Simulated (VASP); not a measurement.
# RbPdCl3 (Pm-3m) in VASP: further runs, part 2 of 2

VASP 6.6.1. Earlier steps stand in the parts before.

## 4. Single point, PBEsol

Input file INCAR:

```
  PREC = Accurate
  ENCUT = 500
  EDIFF = 1E-6
  ISMEAR = 1
  SIGMA = 0.1
  LREAL = False
  LASPH = True
  NELM = 120
  ALGO = Normal
  ISIF = 2
  LWAVE = False
  LCHARG = False
  GGA = PS
  NBANDS = 28
  GGA_COMPAT = False
```

Input file KPOINTS:

```
Automatic mesh
0
Gamma
  3 3 3
```

Input file POSCAR:

```
RbPdCl3
1.0
    4.9476710000      0.0000000000      0.0000000000
    0.0000000000      4.9476710000      0.0000000000
    0.0000000000      0.0000000000      4.9476710000
Rb Pd Cl
1 1 3
Direct
    0.0000000000      0.0000000000      0.0000000000
    0.5000000000      0.5000000000      0.5000000000
    0.0000000000      0.5000000000      0.5000000000
    0.5000000000      0.0000000000      0.5000000000
    0.5000000000      0.5000000000      0.0000000000
```

Potentials or basis: VASP PAW PBE potentials, release 64 (Rb_sv, Pd, Cl).

Command:

```bash
cat potpaw_PBE.64/Rb_sv/POTCAR potpaw_PBE.64/Pd/POTCAR potpaw_PBE.64/Cl/POTCAR > POTCAR
mpirun -np 1 vasp_std > vasp.out
```

OUTCAR:

```text
PREC = Accurate
   ENCUT = 500
   EDIFF = 1E-6
   ISMEAR = 1
   LREAL = False
   LASPH = True
   NELM = 120
   ISIF = 2
   GGA = PS

 ion  position               nearest neighbor table
   1  0.000  0.000  0.000-   3 3.50   4 3.50   5 3.50   3 3.50   4 3.50   3 3.50   5 3.50   3 3.50
                             4 3.50   5 3.50   4 3.50   5 3.50   2 4.28   2 4.28   2 4.28   2 4.28
   2  0.500  0.500  0.500-   3 2.47   4 2.47   5 2.47   5 2.47   4 2.47   3 2.47   1 4.28   1 4.28
                             1 4.28   1 4.28   1 4.28   1 4.28   1 4.28   1 4.28
   3  0.000  0.500  0.500-   2 2.47   2 2.47   1 3.50   1 3.50   1 3.50   1 3.50
   4  0.500  0.000  0.500-   2 2.47   2 2.47   1 3.50   1 3.50   1 3.50   1 3.50
   5  0.500  0.500  0.000-   2 2.47   2 2.47   1 3.50   1 3.50   1 3.50   1 3.50

  LATTYP: Found a simple cubic cell.
 ALAT       =     4.9476710000

  Lattice vectors:

 A1 = (   4.9476710000,   0.0000000000,   0.0000000000)
 A2 = (   0.0000000000,   4.9476710000,   0.0000000000)
 A3 = (   0.0000000000,   0.0000000000,   4.9476710000)

Analysis of symmetry for initial positions (statically):
=====================================================================
 Subroutine PRICEL returns:
 Original cell was already a primitive cell.

 Routine SETGRP: Setting up the symmetry group for a
 simple cubic supercell.

 Subroutine GETGRP returns: Found 48 space group operations
 (whereof 48 operations were pure point group operations)
 out of a pool of 48 trial point group operations.

The static configuration has the point symmetry O_h .

Analysis of symmetry for dynamics (positions and initial velocities):
=====================================================================
 Subroutine PRICEL returns:
 Original cell was already a primitive cell.

 Routine SETGRP: Setting up the symmetry group for a
 simple cubic supercell.

 Subroutine GETGRP returns: Found 48 space group operations
 (whereof 48 operations were pure point group operations)
 out of a pool of 48 trial point group operations.

The dynamic configuration has the point symmetry O_h .

 Subroutine INISYM returns: Found 48 space group operations
 (whereof 48 operations are pure point group operations),
 and found     1 'primitive' translations

----------------------------------------------------------------------------------------

                                     Primitive cell

  volume of cell :     121.1163

  direct lattice vectors                    reciprocal lattice vectors
     4.947671000  0.000000000  0.000000000     0.202115298  0.000000000  0.000000000
     0.000000000  4.947671000  0.000000000     0.000000000  0.202115298  0.000000000
     0.000000000  0.000000000  4.947671000     0.000000000  0.000000000  0.202115298

  length of vectors
     4.947671000  4.947671000  4.947671000     0.202115298  0.202115298  0.202115298

  position of ions in fractional coordinates (direct lattice)
     0.000000000  0.000000000  0.000000000
     0.500000000  0.500000000  0.500000000
     0.000000000  0.500000000  0.500000000
     0.500000000  0.000000000  0.500000000
     0.500000000  0.500000000  0.000000000

  ion indices of the primitive-cell ions
   primitive index   ion index
                 1           1
                 2           2
                 3           3
                 4           4
                 5           5

----------------------------------------------------------------------------------------

[... 26 lines left out ...]
  0.000000  0.000000  0.000000      1.000000
  0.333333  0.000000  0.000000      6.000000
  0.333333  0.333333  0.000000     12.000000
  0.333333  0.333333  0.333333      8.000000
   k-points           NKPTS =      4   k-points in BZ     NKDIM =      4   number of bands    NBANDS=     28
   number of dos      NEDOS =    301   number of ions     NIONS =      5
   total plane-waves  NPLWV =  46656
   dimension x,y,z NGX =    36 NGY =   36 NGZ =   36
   dimension x,y,z NGXF=    72 NGYF=   72 NGZF=   72
   ions per type =               1   1   3
   NGX,Y,Z   is equivalent  to a cutoff of  12.10, 12.10, 12.10 a.u.
   NGXF,Y,Z  is equivalent  to a cutoff of  24.19, 24.19, 24.19 a.u.
 SYSTEM =  unknown system
   PREC   = accura    normal or accurate (medium, high low for compatibility)
   ISTART =      0    job   : 0-new  1-cont  2-samecut
   ICHARG =      2    charge: 1-file 2-atom 10-const
   ISPIN  =      1    spin polarized calculation?
   LNONCOLLINEAR =      F non collinear calculations
   LSORBIT =      F    spin-orbit coupling
   LASPH  =      T    aspherical Exc in radial PAW
   ENCUT  =  500.0 eV  36.75 Ry    6.06 a.u.   9.02  9.02  9.02*2*pi/ulx,y,z
   NELM   =    120;   NELMIN=  2; NELMDL= -5     # of ELM steps
   EDIFF  = 0.1E-05   stopping-criterion for ELM
   LREAL  =      F    real-space projection
   EDIFFG = 0.1E-04   stopping-criterion for IOM
   NSW    =      0    number of steps for IOM
   IBRION =     -1    ionic relax: 0-MD 1-quasi-New 2-CG
   NFREE  =      0    steps in history (QN), initial steepest desc. (CG)
   ISIF   =      2    stress and relaxation
   ISYM   =      2    0-nonsym 1-usesym 2-fastsym
   POTIM  = 0.5000    time-step for ionic-motion
   TEBEG  =    0.0;   TEEND  =   0.0 temperature during run
   PSTRESS=    0.0 pullay stress
   NELECT =      40.0000    total number of electrons
   NUPDOWN=      -1.0000    fix difference up-down
   EMIN   =  10.00;   EMAX   =-10.00  energy-range for DOS
   EFERMI =   0.00;   METHOD = LEGACY
   ISMEAR =     1;   SIGMA  =   0.10  broadening in eV -4-tet -1-fermi 0-gaus
   EFERMI_NEDOS =   21; number of points for ismear=-14 and -15
   IALGO  =     38    algorithm
   IMIX   =      4    mixing-type and parameters
     AMIX     =   0.40;   BMIX     =  1.00
     AMIX_MAG =   1.60;   BMIX_MAG =  1.00
  volume/ion in A,a.u.               =      24.22       163.47
  Fermi-wavevector in a.u.,A,eV,Ry     =   1.131603  2.138419 17.422599  1.280525
  Thomas-Fermi vector in A             =   2.268302
   LORBIT       =      0    0 simple, 1 ext, 2 COOP (PROOUT), +10 PAW based schemes
   GGA     = PS    functional components
   LHFCALC =     F    Hartree Fock is set to
   AEXX    =    0.0000 exact exchange contribution
   IVDW    =     0    specifies the selected vdW correction
   LEPSILON=     F    determine dielectric tensor
   LRPA    =     F    only Hartree local field effects (RPA)
 non-spin polarized calculation
 Methfessel and Paxton  Order N= 1 SIGMA  =   0.10
  energy-cutoff  :      500.00
  volume of cell :      121.12
 maximum number of plane-waves:      3085
   NGX = 19   NGY = 19   NGZ = 19

 number of electron      40.0000017 magnetization

 Free energy of the ion-electron system (eV)
  ---------------------------------------------------
  ext. energy  EPLUGINS =         0.00000000
  ---------------------------------------------------
  free energy    TOTEN  =       -18.76292609 eV

  energy without entropy =      -18.76420380  energy(sigma->0) =      -18.76335200

 E-fermi :   3.1624     XC(G=0):  -9.2705

 val. band max:        1.7758958066   @ k =   0.3333   0.0000   0.0000
 cond. band min:       3.2219411519   @ k =   0.3333   0.3333   0.3333
 fundamental gap:      1.4460453452
 Fermi energy:         3.1623705455

 k-point     1 :       0.0000    0.0000    0.0000
  band No.  band energies     occupation
      1     -23.1436      2.00000
      2     -13.0327      2.00000
      3     -12.2616      2.00000
      4     -12.2616      2.00000
      5      -7.2917      2.00000
      6      -7.2917      2.00000
[... 113 lines left out ...]
     27      10.5482      0.00000
     28      10.5482      0.00000

------------------------ aborting loop because EDIFF is reached ----------------------------------------

  FORCE on cell =-STRESS in cart. coord.  units (eV):
  Direction    XX          YY          ZZ          XY          YZ          ZX
  --------------------------------------------------------------------------------------
  -------------------------------------------------------------------------------------
  Total       -1.5670504     -1.5670504     -1.5670504     -0.0000000     -0.0000000     -0.0000000
  in kB      -20.7296094    -20.7296094    -20.7296094     -0.0000000     -0.0000000     -0.0000000
  external PRESSURE =     -20.7296094 kB  Pullay stress =       0.0000000 kB

 VOLUME and BASIS-vectors are now :
 -----------------------------------------------------------------------------
  energy-cutoff  :      500.00
  volume of cell :      121.12
      direct lattice vectors                 reciprocal lattice vectors
     4.947671000  0.000000000  0.000000000     0.202115298  0.000000000  0.000000000
     0.000000000  4.947671000  0.000000000     0.000000000  0.202115298  0.000000000
     0.000000000  0.000000000  4.947671000     0.000000000  0.000000000  0.202115298

 POSITION                                       TOTAL-FORCE (eV/Angst)
 -----------------------------------------------------------------------------------
      0.00000      0.00000      0.00000         0.000000      0.000000      0.000000
      2.47384      2.47384      2.47384         0.000000      0.000000      0.000000
      0.00000      2.47384      2.47384         0.000000      0.000000      0.000000
      2.47384      0.00000      2.47384         0.000000      0.000000      0.000000
      2.47384      2.47384      0.00000         0.000000      0.000000      0.000000
 -----------------------------------------------------------------------------------
    total drift:                                0.000000      0.000000      0.000000

  FREE ENERGIE OF THE ION-ELECTRON SYSTEM (eV)
  ---------------------------------------------------
  free  energy   TOTEN  =       -18.7629260911 eV

  energy  without entropy=      -18.7642038048  energy(sigma->0) =      -18.76335200
```

Wall time 24 s (1 thread of Intel Xeon 8259CL, shared host); peak memory 0.21 GiB.

Results:

```yaml
Free_energy: -18.7629 eV
Pressure: -2.1 GPa
Band_gap_on_the_k_mesh: zero (band 20 reaches 3.22 eV, above the bottom of band 21 at 0.36 eV)
```

Caveat: the k points lie up to 0.42 Å⁻¹ apart; the PAW data sets were made with another functional, which shifts forces and pressure a little.

## 5. Single point, PBEsol

Input file INCAR:

```
PREC     = Accurate       # precision mode
ENCUT    = 500            # plane-wave cutoff, eV
EDIFF    = 1E-6           # SCF threshold, eV
ISMEAR   = 1              # smearing method
SIGMA    = 0.1            # smearing width, eV
LREAL    = F              # projectors in reciprocal space
LASPH    = T              # aspherical terms in the spheres
NELM     = 120            # most SCF steps
ALGO     = Normal         # electronic algorithm
ISIF     = 2              # what is computed and relaxed
LWAVE    = F              # write WAVECAR
LCHARG   = F              # write CHGCAR
GGA      = PS             # functional
NBANDS   = 28             # bands
GGA_COMPAT= F
```

Input file KPOINTS:

```
regular mesh
0
Gamma
  4 4 4
```

POSCAR is that of step 4.

Command:

```bash
cat potpaw_PBE.64/Rb_sv/POTCAR potpaw_PBE.64/Pd/POTCAR potpaw_PBE.64/Cl/POTCAR > POTCAR
mpirun -np 1 vasp_std > vasp.out
```

It took 44 s on 1 thread of Intel Xeon 8259CL, shared host; peak memory 0.21 GiB.

Results (log left out):

```
Free energy            : -18.4073 eV
Pressure               : -1.4 GPa
Band gap on the k mesh : zero (band 20 reaches 4.17 eV, above the bottom of band 21 at 0.36 eV)
```

Levels at points of the mesh, in eV from the Fermi level:
```
           k point  band 17  band 18  band 19  band 20  band 21  band 22  band 23  band 24
(0.00, 0.00, 0.00)    -2.07    -2.07    -2.05    -2.05    -2.05     3.20     4.26     5.24
(0.50, 0.00, 0.00)    -2.27    -2.07    -1.13    -1.13    -0.47     6.11     6.20     6.71
(0.50, 0.50, 0.00)    -1.43    -1.17    -1.17    -1.14     1.75     7.41     7.41     7.42
(0.50, 0.50, 0.50)    -1.04    -1.04    -1.04     1.75     1.75     5.58     5.59     5.59
```

Caveat: the PAW data sets were made with another functional, which shifts forces and pressure a little.

## 6. The runs side by side

| k mesh | gap on the mesh (eV) | pressure (GPa) |
| --- | --- | --- |
| 2 × 2 × 2 | none | -2.3 |
| 3 × 3 × 3 | none | -2.1 |
| 4 × 4 × 4 | none | -1.4 |

Alike in all rows: task single point; level PBEsol; potentials or basis VASP PAW PBE potentials, release 64 (Rb_sv, Pd, Cl); no spin polarisation; cell as given; cutoff (eV) 500; smearing methfessel-paxton 0.1 eV.

Caveats: some runs use coarse meshes; the PAW data sets were made with another functional, which shifts forces and pressure a little.

Absolute energies hang on the potentials; compare differences alone.
